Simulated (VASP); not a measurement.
# BaGaGeH (P3m1) in VASP: single point with LDA

Aim: the single point of BaGaGeH with LDA.

All numbers are computed with VASP 6.6.1; they aren't measurements. Logs are shortened: lines on timing, memory, paths and dates and some standing lists are left out, and cuts for length are marked.

**1. Starting point**

The structure is trigonal, space group P3m1 (No. 156). Conventional cell: a = 4.376 Å, b = 4.376 Å, c = 5.269 Å, α = 90.00°, β = 90.00°, γ = 120.00°. Around Ba (site symmetry 3m) lie 3 H at 2.60 Å. Ga (site symmetry 3m) has 1 H at 1.75 Å as nearest neighbours. Ge (site symmetry 3m) has 3 Ga at 2.59 Å as nearest neighbours. Around H (site symmetry 3m) lie 1 Ga at 1.75 Å.

**2. Single point, LDA**

Input file INCAR:

```
SYSTEM = BaGaGeH
PREC = Accurate ; ENCUT = 520
EDIFF = 1E-6 ; ISMEAR = 0
SIGMA = 0.1 ; LREAL = .False.
LASPH = .True. ; NELM = 100
ALGO = Fast ; ISIF = 2
LWAVE = .False. ; LCHARG = .False.
NBANDS = 27
```

Input file KPOINTS:

```
Automatic mesh
0
Gamma
  6 6 4
  0 0 0
```

Input file POSCAR:

```
BaGaGeH
1.0
    4.3757982845      0.0000000000      0.0000000000
   -2.1878991422      3.7895524762      0.0000000000
    0.0000000000      0.0000000000      5.2687000000
Ba Ga Ge H
1 1 1 1
Direct
    0.3333333333      0.6666666667      0.0000000000
    0.0000000000      0.0000000000      0.5506000000
    0.6666666667      0.3333333333      0.4463000000
    0.0000000000      0.0000000000      0.8830000000
```

Potentials or basis: VASP PAW LDA potentials, release 64 (Ba_sv, Ga_d, Ge_d, H).

On the command line:

```console
$ cat potpaw_LDA.64/Ba_sv/POTCAR potpaw_LDA.64/Ga_d/POTCAR potpaw_LDA.64/Ge_d/POTCAR potpaw_LDA.64/H/POTCAR > POTCAR
$ mpirun -np 1 vasp_std > vasp.out
```

OUTCAR:

```text
SYSTEM = BaGaGeH
   PREC = Accurate
   ENCUT = 520
   EDIFF = 1E-6
   ISMEAR = 0
   LREAL = .False.
   LASPH = .True.
   NELM = 100
   ISIF = 2

 ion  position               nearest neighbor table
   1  0.333  0.667  0.000-   4 2.60   4 2.60   4 2.60   3 3.45   3 3.45   3 3.45   2 3.46   2 3.46
                             2 3.46
   2  0.000  0.000  0.551-   4 1.75   3 2.59   3 2.59   3 2.59   1 3.46   1 3.46   1 3.46
   3  0.667  0.333  0.446-   2 2.59   2 2.59   2 2.59   1 3.45   1 3.45   1 3.45
   4  0.000  0.000  0.883-   2 1.75   1 2.60   1 2.60   1 2.60

  LATTYP: Found a hexagonal cell.
 ALAT       =     4.3757982845
 C/A-ratio  =     1.2040545879

  Lattice vectors:

 A1 = (   4.3757982845,   0.0000000000,   0.0000000000)
 A2 = (  -2.1878991422,   3.7895524762,   0.0000000000)
 A3 = (   0.0000000000,   0.0000000000,   5.2687000000)

Analysis of symmetry for initial positions (statically):
=====================================================================
 Subroutine PRICEL returns:
 Original cell was already a primitive cell.

 Routine SETGRP: Setting up the symmetry group for a
 hexagonal supercell.

 Subroutine GETGRP returns: Found  6 space group operations
 (whereof  6 operations were pure point group operations)
 out of a pool of 24 trial point group operations.

The static configuration has the point symmetry C_3v.

Analysis of symmetry for dynamics (positions and initial velocities):
=====================================================================
 Subroutine PRICEL returns:
 Original cell was already a primitive cell.

 Routine SETGRP: Setting up the symmetry group for a
 hexagonal supercell.

 Subroutine GETGRP returns: Found  6 space group operations
 (whereof  6 operations were pure point group operations)
 out of a pool of 24 trial point group operations.

The dynamic configuration has the point symmetry C_3v.

 Subroutine INISYM returns: Found  6 space group operations
 (whereof  6 operations are pure point group operations),
 and found     1 'primitive' translations

----------------------------------------------------------------------------------------

                                     Primitive cell

  volume of cell :      87.3673

  direct lattice vectors                    reciprocal lattice vectors
     4.375798285  0.000000000  0.000000000     0.228529730  0.131941701  0.000000000
    -2.187899142  3.789552476  0.000000000     0.000000000  0.263883402  0.000000000
     0.000000000  0.000000000  5.268700000     0.000000000  0.000000000  0.189800140

  length of vectors
     4.375798285  4.375798284  5.268700000     0.263883402  0.263883402  0.189800140

  position of ions in fractional coordinates (direct lattice)
     0.333333333  0.666666667  0.000000000
     0.000000000  0.000000000  0.550600000
     0.666666667  0.333333333  0.446300000
     0.000000000  0.000000000  0.883000000

  ion indices of the primitive-cell ions
   primitive index   ion index
                 1           1
                 2           2
                 3           3
                 4           4

----------------------------------------------------------------------------------------

 KPOINTS: Automatic mesh

Automatic generation of k-mesh.
 Grid dimensions read from file:
 generate k-points for:    6    6    4

 Generating k-lattice:

  Cartesian coordinates                     Fractional coordinates (reciprocal lattice)
     0.038088288  0.021990284  0.000000000     0.166666667  0.000000000  0.000000000
     0.000000000  0.043980567  0.000000000     0.000000000  0.166666667  0.000000000
     0.000000000  0.000000000  0.047450035     0.000000000  0.000000000  0.250000000

  Length of vectors
     0.043980567  0.043980567  0.047450035

  Shift w.r.t. Gamma in fractional coordinates (k-lattice)
     0.000000000  0.000000000  0.000000000

 Subroutine IBZKPT returns following result:
 ===========================================

 Found     24 irreducible k-points:

 Following reciprocal coordinates:
            Coordinates               Weight
  0.000000  0.000000  0.000000      1.000000
  0.166667 -0.000000  0.000000      6.000000
  0.333333 -0.000000  0.000000      6.000000
  0.500000 -0.000000  0.000000      3.000000
  0.166667  0.166667  0.000000      6.000000
  0.333333  0.166667  0.000000     12.000000
[... 16 lines left out ...]
  0.333333  0.166667  0.500000     12.000000
  0.333333  0.333333  0.500000      2.000000
   k-points           NKPTS =     24   k-points in BZ     NKDIM =     24   number of bands    NBANDS=     27
   number of dos      NEDOS =    301   number of ions     NIONS =      4
   total plane-waves  NPLWV =  51840
   dimension x,y,z NGX =    36 NGY =   36 NGZ =   40
   dimension x,y,z NGXF=    72 NGYF=   72 NGZF=   80
   ions per type =               1   1   1   1
   NGX,Y,Z   is equivalent  to a cutoff of  13.68, 13.68, 12.62 a.u.
   NGXF,Y,Z  is equivalent  to a cutoff of  27.35, 27.35, 25.24 a.u.
 SYSTEM =  BaGaGeH
   PREC   = accura    normal or accurate (medium, high low for compatibility)
   ISTART =      0    job   : 0-new  1-cont  2-samecut
   ICHARG =      2    charge: 1-file 2-atom 10-const
   ISPIN  =      1    spin polarized calculation?
   LNONCOLLINEAR =      F non collinear calculations
   LSORBIT =      F    spin-orbit coupling
   LASPH  =      T    aspherical Exc in radial PAW
   ENCUT  =  520.0 eV  38.22 Ry    6.18 a.u.   8.14  8.14  9.80*2*pi/ulx,y,z
   NELM   =    100;   NELMIN=  2; NELMDL= -5     # of ELM steps
   EDIFF  = 0.1E-05   stopping-criterion for ELM
   LREAL  =      F    real-space projection
   EDIFFG = 0.1E-04   stopping-criterion for IOM
   NSW    =      0    number of steps for IOM
   IBRION =     -1    ionic relax: 0-MD 1-quasi-New 2-CG
   NFREE  =      0    steps in history (QN), initial steepest desc. (CG)
   ISIF   =      2    stress and relaxation
   ISYM   =      2    0-nonsym 1-usesym 2-fastsym
   POTIM  = 0.5000    time-step for ionic-motion
   TEBEG  =    0.0;   TEEND  =   0.0 temperature during run
   PSTRESS=    0.0 pullay stress
   NELECT =      38.0000    total number of electrons
   NUPDOWN=      -1.0000    fix difference up-down
   EMIN   =  10.00;   EMAX   =-10.00  energy-range for DOS
   EFERMI =   0.00;   METHOD = LEGACY
   ISMEAR =     0;   SIGMA  =   0.10  broadening in eV -4-tet -1-fermi 0-gaus
   EFERMI_NEDOS =   21; number of points for ismear=-14 and -15
   IALGO  =     68    algorithm
   IMIX   =      4    mixing-type and parameters
     AMIX     =   0.40;   BMIX     =  1.00
     AMIX_MAG =   1.60;   BMIX_MAG =  1.00
  volume/ion in A,a.u.               =      21.84       147.40
  Fermi-wavevector in a.u.,A,eV,Ry     =   1.240375  2.343970 20.932986  1.538531
  Thomas-Fermi vector in A             =   2.374819
   LORBIT       =      0    0 simple, 1 ext, 2 COOP (PROOUT), +10 PAW based schemes
   GGA     = CA    functional components
   LHFCALC =     F    Hartree Fock is set to
   AEXX    =    0.0000 exact exchange contribution
   IVDW    =     0    specifies the selected vdW correction
   LEPSILON=     F    determine dielectric tensor
   LRPA    =     F    only Hartree local field effects (RPA)
 non-spin polarized calculation
 RMM-DIIS sequential band-by-band and
 Gauss-broadening in eV      SIGMA  =   0.10
  energy-cutoff  :      520.00
  volume of cell :       87.37
 maximum number of plane-waves:      2376
 NGX is ok and might be reduce to    36
   NGX = 17   NGY = 17   NGZ = 19

 number of electron      37.9999983 magnetization

 Free energy of the ion-electron system (eV)
  ---------------------------------------------------
  ext. energy  EPLUGINS =         0.00000000
  ---------------------------------------------------
  free energy    TOTEN  =       -16.67234330 eV

  energy without entropy =      -16.67150097  energy(sigma->0) =      -16.67192214

 E-fermi :   3.3031     XC(G=0):  -9.8845

 val. band max:        3.2334973665   @ k =   0.0000   0.0000   0.5000
 cond. band min:       3.3348227326   @ k =   0.0000   0.0000   0.5000
 fundamental gap:      0.1013253662
 Fermi energy:         3.3030778789

 k-point     1 :       0.0000    0.0000    0.0000
  band No.  band energies     occupation
      1     -24.2926      2.00000
      2     -20.5993      2.00000
      3     -20.5993      2.00000
      4     -20.5473      2.00000
      5     -20.5473      2.00000
      6     -20.5356      2.00000
[... 19 lines left out ...]
     26       7.4432      0.00000
     27       7.8362      0.00000

 k-point     2 :       0.1667   -0.0000    0.0000
  band No.  band energies     occupation
      1     -24.2816      2.00000
      2     -20.5995      2.00000
      3     -20.5988      2.00000
      4     -20.5476      2.00000
      5     -20.5474      2.00000
      6     -20.5352      2.00000
[... 19 lines left out ...]
     26       8.2754      0.00000
     27       8.6172      0.00000

 k-point     3 :       0.3333   -0.0000    0.0000
  band No.  band energies     occupation
      1     -24.2596      2.00000
      2     -20.5999      2.00000
      3     -20.5978      2.00000
      4     -20.5481      2.00000
      5     -20.5474      2.00000
      6     -20.5345      2.00000
[... 19 lines left out ...]
     26       9.8871      0.00000
     27      10.8312      0.00000

 k-point     4 :       0.5000   -0.0000    0.0000
  band No.  band energies     occupation
      1     -24.2485      2.00000
      2     -20.6001      2.00000
      3     -20.5972      2.00000
      4     -20.5483      2.00000
      5     -20.5474      2.00000
      6     -20.5341      2.00000
[... 19 lines left out ...]
     26      10.9259      0.00000
     27      11.3849      0.00000
[... 516 lines left out ...]
      4     -20.5477      2.00000
      5     -20.5474      2.00000
      6     -20.5345      2.00000
[... 19 lines left out ...]
     26       9.2136      0.00000
     27      10.1604      0.00000

 k-point    23 :       0.3333    0.1667    0.5000
  band No.  band energies     occupation
      1     -24.2467      2.00000
      2     -20.5997      2.00000
      3     -20.5978      2.00000
      4     -20.5480      2.00000
      5     -20.5473      2.00000
      6     -20.5339      2.00000
[... 19 lines left out ...]
     26       9.4890      0.00000
     27       9.7398      0.00000

 k-point    24 :       0.3333    0.3333    0.5000
  band No.  band energies     occupation
      1     -24.2413      2.00000
      2     -20.5987      2.00000
      3     -20.5986      2.00000
      4     -20.5482      2.00000
      5     -20.5471      2.00000
      6     -20.5337      2.00000
[... 19 lines left out ...]
     26       8.6859      0.00000
     27      10.0077      0.00000

------------------------ aborting loop because EDIFF is reached ----------------------------------------

  FORCE on cell =-STRESS in cart. coord.  units (eV):
  Direction    XX          YY          ZZ          XY          YZ          ZX
  --------------------------------------------------------------------------------------
  -------------------------------------------------------------------------------------
  Total       -2.0644936     -2.0644936     -2.0863537     -0.0000000      0.0000000      0.0000000
  in kB      -37.8595496    -37.8595496    -38.2604279     -0.0000000      0.0000000      0.0000000
  external PRESSURE =     -37.9931757 kB  Pullay stress =       0.0000000 kB

 VOLUME and BASIS-vectors are now :
 -----------------------------------------------------------------------------
  energy-cutoff  :      520.00
  volume of cell :       87.37
      direct lattice vectors                 reciprocal lattice vectors
     4.375798285  0.000000000  0.000000000     0.228529730  0.131941701  0.000000000
    -2.187899142  3.789552476  0.000000000     0.000000000  0.263883402  0.000000000
     0.000000000  0.000000000  5.268700000     0.000000000  0.000000000  0.189800140

 POSITION                                       TOTAL-FORCE (eV/Angst)
 -----------------------------------------------------------------------------------
     -0.00000      2.52637      0.00000        -0.000000      0.000000      0.010136
      0.00000      0.00000      2.90095         0.000000     -0.000000      0.011653
      2.18790      1.26318      2.35142         0.000000     -0.000000      0.055587
      0.00000      0.00000      4.65226        -0.000000      0.000000     -0.077376
 -----------------------------------------------------------------------------------
    total drift:                               -0.000000      0.000000      0.003172

  FREE ENERGIE OF THE ION-ELECTRON SYSTEM (eV)
  ---------------------------------------------------
  free  energy   TOTEN  =       -16.6723432998 eV

  energy  without entropy=      -16.6715009733  energy(sigma->0) =      -16.67192214
```

It took 2.9 min on 1 thread of AMD EPYC 7R13 (Zen 3), shared host; peak memory 0.2 GiB.

What came out:

| Item | Value |
| --- | --- |
| Free energy | -16.6723 eV |
| Pressure | -3.8 GPa |
| Largest force | 0.077 eV/Å |
| Band gap on the k mesh | 0.10 eV, direct |

Forces on the atoms (eV/Å):
```
Ba   0.000  0.000  0.010
Ga   0.000  0.000  0.012
Ge   0.000  0.000  0.056
H    0.000  0.000 -0.077
```

Caveat: spin-orbit coupling is left out, which moves the levels of the heavy elements.
